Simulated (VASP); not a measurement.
# VCr3 (Fm-3m) in VASP: a series of runs

VCr3 is run at these levels: BLYP+D3(BJ), PBEsol, r2SCAN; tasks: single point.

All numbers are computed with VASP 6.6.1; they aren't measurements. Logs are shortened: lines on timing, memory, paths and dates and some standing lists are left out, and cuts for length are marked.

## (1) The cell of the first run

It takes space group Fm-3m (No. 225, cubic). The conventional cell has a = 5.672 Å, b = 5.672 Å, c = 5.672 Å, α = 90.00°, β = 90.00°, γ = 90.00°. V (site symmetry m-3m) has 14 Cr at 2.46 to 2.84 Å within 3.2 Å. Within 3.2 Å of Cr (site symmetry -43m) lie 4 V at 2.46 Å and 10 Cr at 2.46 to 2.84 Å. Cr (site symmetry m-3m) has 8 Cr at 2.46 Å and 6 V at 2.84 Å within 3.2 Å.

## (2) Single point, BLYP+D3(BJ), collinear spin, ferromagnetic start

Contents of INCAR:

```
SYSTEM = VCr3
AGGAC = 1.0
AGGAX = 1.0
ALDAC = 0.0
ALDAX = 1.0
ALGO = Normal
EDIFF = 1E-6
ENCUT = 500
GGA = B5
GGA_COMPAT = .False.
ISIF = 2
ISMEAR = 1
ISPIN = 2
IVDW = 12
LASPH = .True.
LCHARG = .False.
LMAXMIX = 4
LORBIT = 11
LREAL = .False.
LWAVE = .False.
MAGMOM = 1.5 3 3 3
NBANDS = 36
NELM = 200
PREC = Accurate
SIGMA = 0.15
VDW_A1 = 0.4298
VDW_A2 = 4.2359
VDW_S6 = 1.0
VDW_S8 = 2.6996
```

Contents of KPOINTS:

```
k-points
0
Gamma
  6 6 6
  0 0 0
```

Contents of POSCAR:

```
VCr3
1.0
    0.0000000000      2.8360226234      2.8360226234
    2.8360226234      0.0000000000      2.8360226234
    2.8360226234      2.8360226234      0.0000000000
V Cr
1 3
Direct
    0.5000000000      0.5000000000      0.5000000000
    0.7500000000      0.7500000000      0.7500000000
    0.2500000000      0.2500000000      0.2500000000
    0.0000000000      0.0000000000      0.0000000000
```

Potentials or basis: VASP PAW PBE potentials, release 64 (V_sv, Cr_pv).

The run is started by

```console
> cat potpaw_PBE.64/V_sv/POTCAR potpaw_PBE.64/Cr_pv/POTCAR > POTCAR
> mpirun -np 1 vasp_std > vasp.out
```

OUTCAR:

```text
SYSTEM = VCr3
   EDIFF = 1E-6
   ENCUT = 500
   GGA = B5
   ISIF = 2
   ISMEAR = 1
   ISPIN = 2
   IVDW = 12
   LASPH = .True.
   LORBIT = 11
   LREAL = .False.
   NELM = 200
   PREC = Accurate
 IVDW          = 12

 ion  position               nearest neighbor table
   1  0.500  0.500  0.500-   3 2.46   3 2.46   3 2.46   2 2.46   3 2.46   2 2.46   2 2.46   2 2.46
                             4 2.84   4 2.84   4 2.84   4 2.84   4 2.84   4 2.84
   2  0.750  0.750  0.750-   1 2.46   1 2.46   1 2.46   1 2.46   4 2.46   4 2.46   4 2.46   4 2.46
                             3 2.84   3 2.84   3 2.84   3 2.84   3 2.84   3 2.84
   3  0.250  0.250  0.250-   4 2.46   4 2.46   4 2.46   1 2.46   4 2.46   1 2.46   1 2.46   1 2.46
                             2 2.84   2 2.84   2 2.84   2 2.84   2 2.84   2 2.84
   4  0.000  0.000  0.000-   2 2.46   2 2.46   2 2.46   2 2.46   3 2.46   3 2.46   3 2.46   3 2.46
                             1 2.84   1 2.84   1 2.84   1 2.84   1 2.84   1 2.84

  LATTYP: Found a face centered cubic cell.
 ALAT       =     5.6720452468

  Lattice vectors:

 A1 = (   0.0000000000,   2.8360226234,   2.8360226234)
 A2 = (   2.8360226234,   0.0000000000,   2.8360226234)
 A3 = (   2.8360226234,   2.8360226234,   0.0000000000)

Analysis of symmetry for initial positions (statically):
=====================================================================
 Subroutine PRICEL returns:
 Original cell was already a primitive cell.

 Routine SETGRP: Setting up the symmetry group for a
 face centered cubic supercell.

 Subroutine GETGRP returns: Found 48 space group operations
 (whereof 48 operations were pure point group operations)
 out of a pool of 48 trial point group operations.

The static configuration has the point symmetry O_h .

Analysis of symmetry for dynamics (positions and initial velocities):
=====================================================================
 Subroutine PRICEL returns:
 Original cell was already a primitive cell.

 Routine SETGRP: Setting up the symmetry group for a
 face centered cubic supercell.

 Subroutine GETGRP returns: Found 48 space group operations
 (whereof 48 operations were pure point group operations)
 out of a pool of 48 trial point group operations.

The dynamic configuration has the point symmetry O_h .

Analysis of structural, dynamic, and magnetic symmetry:
=====================================================================
 Subroutine PRICEL returns:
 Original cell was already a primitive cell.

 Routine SETGRP: Setting up the symmetry group for a
 face centered cubic supercell.

 Subroutine GETGRP returns: Found 48 space group operations
 (whereof 48 operations were pure point group operations)
 out of a pool of 48 trial point group operations.

The overall configuration has the point symmetry O_h .

 Subroutine INISYM returns: Found 48 space group operations
 (whereof 48 operations are pure point group operations),
 and found     1 'primitive' translations

----------------------------------------------------------------------------------------

                                     Primitive cell

  volume of cell :      45.6204

  direct lattice vectors                    reciprocal lattice vectors
     0.000000000  2.836022623  2.836022623    -0.176303248  0.176303248  0.176303248
     2.836022623  0.000000000  2.836022623     0.176303248 -0.176303248  0.176303248
     2.836022623  2.836022623  0.000000000     0.176303248  0.176303248 -0.176303248

  length of vectors
     4.010741657  4.010741657  4.010741657     0.305366183  0.305366183  0.305366183

  position of ions in fractional coordinates (direct lattice)
     0.500000000  0.500000000  0.500000000
     0.750000000  0.750000000  0.750000000
     0.250000000  0.250000000  0.250000000
     0.000000000  0.000000000  0.000000000

  ion indices of the primitive-cell ions
   primitive index   ion index
                 1           1
                 2           2
                 3           3
                 4           4
[... 21 lines left out ...]

 Subroutine IBZKPT returns following result:
 ===========================================

 Found     16 irreducible k-points:

 Following reciprocal coordinates:
            Coordinates               Weight
  0.000000  0.000000  0.000000      1.000000
  0.166667  0.000000  0.000000      8.000000
  0.333333  0.000000  0.000000      8.000000
  0.500000  0.000000  0.000000      4.000000
  0.166667  0.166667  0.000000      6.000000
  0.333333  0.166667  0.000000     24.000000
[... 8 lines left out ...]
 -0.333333  0.333333  0.166667     24.000000
 -0.333333  0.500000  0.166667     12.000000
   k-points           NKPTS =     16   k-points in BZ     NKDIM =     16   number of bands    NBANDS=     36
   number of dos      NEDOS =    301   number of ions     NIONS =      4
   total plane-waves  NPLWV =  27000
   dimension x,y,z NGX =    30 NGY =   30 NGZ =   30
   dimension x,y,z NGXF=    60 NGYF=   60 NGZF=   60
   ions per type =               1   3
   NGX,Y,Z   is equivalent  to a cutoff of  12.44, 12.44, 12.44 a.u.
   NGXF,Y,Z  is equivalent  to a cutoff of  24.87, 24.87, 24.87 a.u.
 SYSTEM =  VCr3
   PREC   = accura    normal or accurate (medium, high low for compatibility)
   ISTART =      0    job   : 0-new  1-cont  2-samecut
   ICHARG =      2    charge: 1-file 2-atom 10-const
   ISPIN  =      2    spin polarized calculation?
   LNONCOLLINEAR =      F non collinear calculations
   LSORBIT =      F    spin-orbit coupling
   LASPH  =      T    aspherical Exc in radial PAW
   ENCUT  =  500.0 eV  36.75 Ry    6.06 a.u.   7.31  7.31  7.31*2*pi/ulx,y,z
   NELM   =    200;   NELMIN=  2; NELMDL= -5     # of ELM steps
   EDIFF  = 0.1E-05   stopping-criterion for ELM
   LREAL  =      F    real-space projection
   EDIFFG = 0.1E-04   stopping-criterion for IOM
   NSW    =      0    number of steps for IOM
   IBRION =     -1    ionic relax: 0-MD 1-quasi-New 2-CG
   NFREE  =      0    steps in history (QN), initial steepest desc. (CG)
   ISIF   =      2    stress and relaxation
   ISYM   =      2    0-nonsym 1-usesym 2-fastsym
   POTIM  = 0.5000    time-step for ionic-motion
   TEBEG  =    0.0;   TEEND  =   0.0 temperature during run
   PSTRESS=    0.0 pullay stress
   NELECT =      49.0000    total number of electrons
   NUPDOWN=      -1.0000    fix difference up-down
   EMIN   =  10.00;   EMAX   =-10.00  energy-range for DOS
   EFERMI =   0.00;   METHOD = LEGACY
   ISMEAR =     1;   SIGMA  =   0.15  broadening in eV -4-tet -1-fermi 0-gaus
   EFERMI_NEDOS =   21; number of points for ismear=-14 and -15
   IALGO  =     38    algorithm
   IMIX   =      4    mixing-type and parameters
     AMIX     =   0.40;   BMIX     =  1.00
     AMIX_MAG =   1.60;   BMIX_MAG =  1.00
  volume/ion in A,a.u.               =      11.41        76.97
  Fermi-wavevector in a.u.,A,eV,Ry     =   1.676565  3.168249 38.244229  2.810872
  Thomas-Fermi vector in A             =   2.760986
   LORBIT       =     11    0 simple, 1 ext, 2 COOP (PROOUT), +10 PAW based schemes
   GGA     = B5    functional components
   LHFCALC =     F    Hartree Fock is set to
   AEXX    =    0.0000 exact exchange contribution
   IVDW    =    12    specifies the selected vdW correction
   LEPSILON=     F    determine dielectric tensor
   LRPA    =     F    only Hartree local field effects (RPA)
 spin polarized calculation
 Methfessel and Paxton  Order N= 1 SIGMA  =   0.15
  energy-cutoff  :      500.00
  volume of cell :       45.62
 maximum number of plane-waves:      1173
 NGX is ok and might be reduce to    30
   NGX = 15   NGY = 15   NGZ = 15

 number of electron      49.0000000 magnetization      10.5000000

 number of electron      49.0000042 magnetization       0.0001087

 Free energy of the ion-electron system (eV)
  ---------------------------------------------------
  ext. energy  EPLUGINS =         0.00000000
  ---------------------------------------------------
  free energy    TOTEN  =       -32.83839808 eV

  energy without entropy =      -32.83080661  energy(sigma->0) =      -32.83586759

 E-fermi :  11.7164     XC(G=0): -13.1929

 val. band max:       11.7155760138   @ k =   0.3333   0.0000   0.0000
 cond. band min:      11.7210121478   @ k =   0.3333   0.3333   0.0000
 fundamental gap:      0.0054361340
 Fermi energy:        11.7164047213

 spin component 1

 k-point     1 :       0.0000    0.0000    0.0000
  band No.  band energies     occupation
      1     -51.7717      1.00000
      2     -31.1828      1.00000
      3     -31.1828      1.00000
      4     -31.1828      1.00000
      5     -30.9502      1.00000
      6     -30.9502      1.00000
[... 613 lines left out ...]
     35      14.9308      0.00000
     36      15.0550      0.00000
 Fermi energy:        11.7164047213

 spin component 2

 k-point     1 :       0.0000    0.0000    0.0000
  band No.  band energies     occupation
      1     -51.7721      1.00000
      2     -31.1832      1.00000
      3     -31.1832      1.00000
      4     -31.1832      1.00000
      5     -30.9495      1.00000
      6     -30.9495      1.00000
[... 613 lines left out ...]
     35      14.9309      0.00000
     36      15.0546      0.00000

------------------------ aborting loop because EDIFF is reached ----------------------------------------

 Edisp (eV)   -5.27811

 E8    (eV) :    -3.9427

  FORCE on cell =-STRESS in cart. coord.  units (eV):
  Direction    XX          YY          ZZ          XY          YZ          ZX
  --------------------------------------------------------------------------------------
  -------------------------------------------------------------------------------------
  Total      -0.00014    -0.00014    -0.00014    -0.00000    -0.00000     0.00000
  in kB      -0.00491    -0.00491    -0.00491    -0.00000    -0.00000     0.00000
  external pressure =       -0.00 kB  Pullay stress =        0.00 kB

 VOLUME and BASIS-vectors are now :
 -----------------------------------------------------------------------------
  energy-cutoff  :      500.00
  volume of cell :       45.62
      direct lattice vectors                 reciprocal lattice vectors
     0.000000000  2.836022623  2.836022623    -0.176303248  0.176303248  0.176303248
     2.836022623  0.000000000  2.836022623     0.176303248 -0.176303248  0.176303248
     2.836022623  2.836022623  0.000000000     0.176303248  0.176303248 -0.176303248

 POSITION                                       TOTAL-FORCE (eV/Angst)
 -----------------------------------------------------------------------------------
      2.83602      2.83602      2.83602        -0.000000      0.000000     -0.000000
      4.25403      4.25403      4.25403        -0.000000     -0.000000     -0.000000
      1.41801      1.41801      1.41801         0.000000      0.000000      0.000000
      0.00000      0.00000      0.00000        -0.000000      0.000000     -0.000000
 -----------------------------------------------------------------------------------
    total drift:                                0.000000     -0.000000     -0.000000

  FREE ENERGIE OF THE ION-ELECTRON SYSTEM (eV)
  ---------------------------------------------------
  free  energy   TOTEN  =       -38.1165052466 eV

  energy  without entropy=      -38.1089137774  energy(sigma->0) =      -38.11397476

 total charge

# of ion       s       p       d       tot
------------------------------------------
    1        2.369   6.277   3.247  11.892
    2        0.420   6.390   4.352  11.161
    3        0.420   6.390   4.352  11.161
    4        0.422   6.411   4.294  11.127
--------------------------------------------------
tot          3.630  25.467  16.245  45.342

 magnetization (x)

# of ion       s       p       d       tot
------------------------------------------
    1       -0.000   0.000  -0.000  -0.000
    2        0.000   0.000   0.001   0.001
    3        0.000   0.000   0.001   0.001
    4       -0.000  -0.000  -0.001  -0.001
--------------------------------------------------
tot          0.000  -0.000   0.000   0.000
```

Wall time 62 s (1 thread of AMD EPYC 9R45 (Zen 5), shared host); peak memory 0.18 GiB.

Results:

```yaml
Free_energy: -38.1165 eV
Pressure: 0.0 GPa
Net_moment: 0.00 μB per cell
Valence_electrons_inside_the_program's_atomic_spheres: V 11.89; Cr 11.16, 11.13 (each value once)
Dispersion_energy_per_atom: -1.320 eV
```

Caveat: the PAW data sets were made with another functional, which shifts forces and pressure a little.

(Continued in part 2 of 2.)
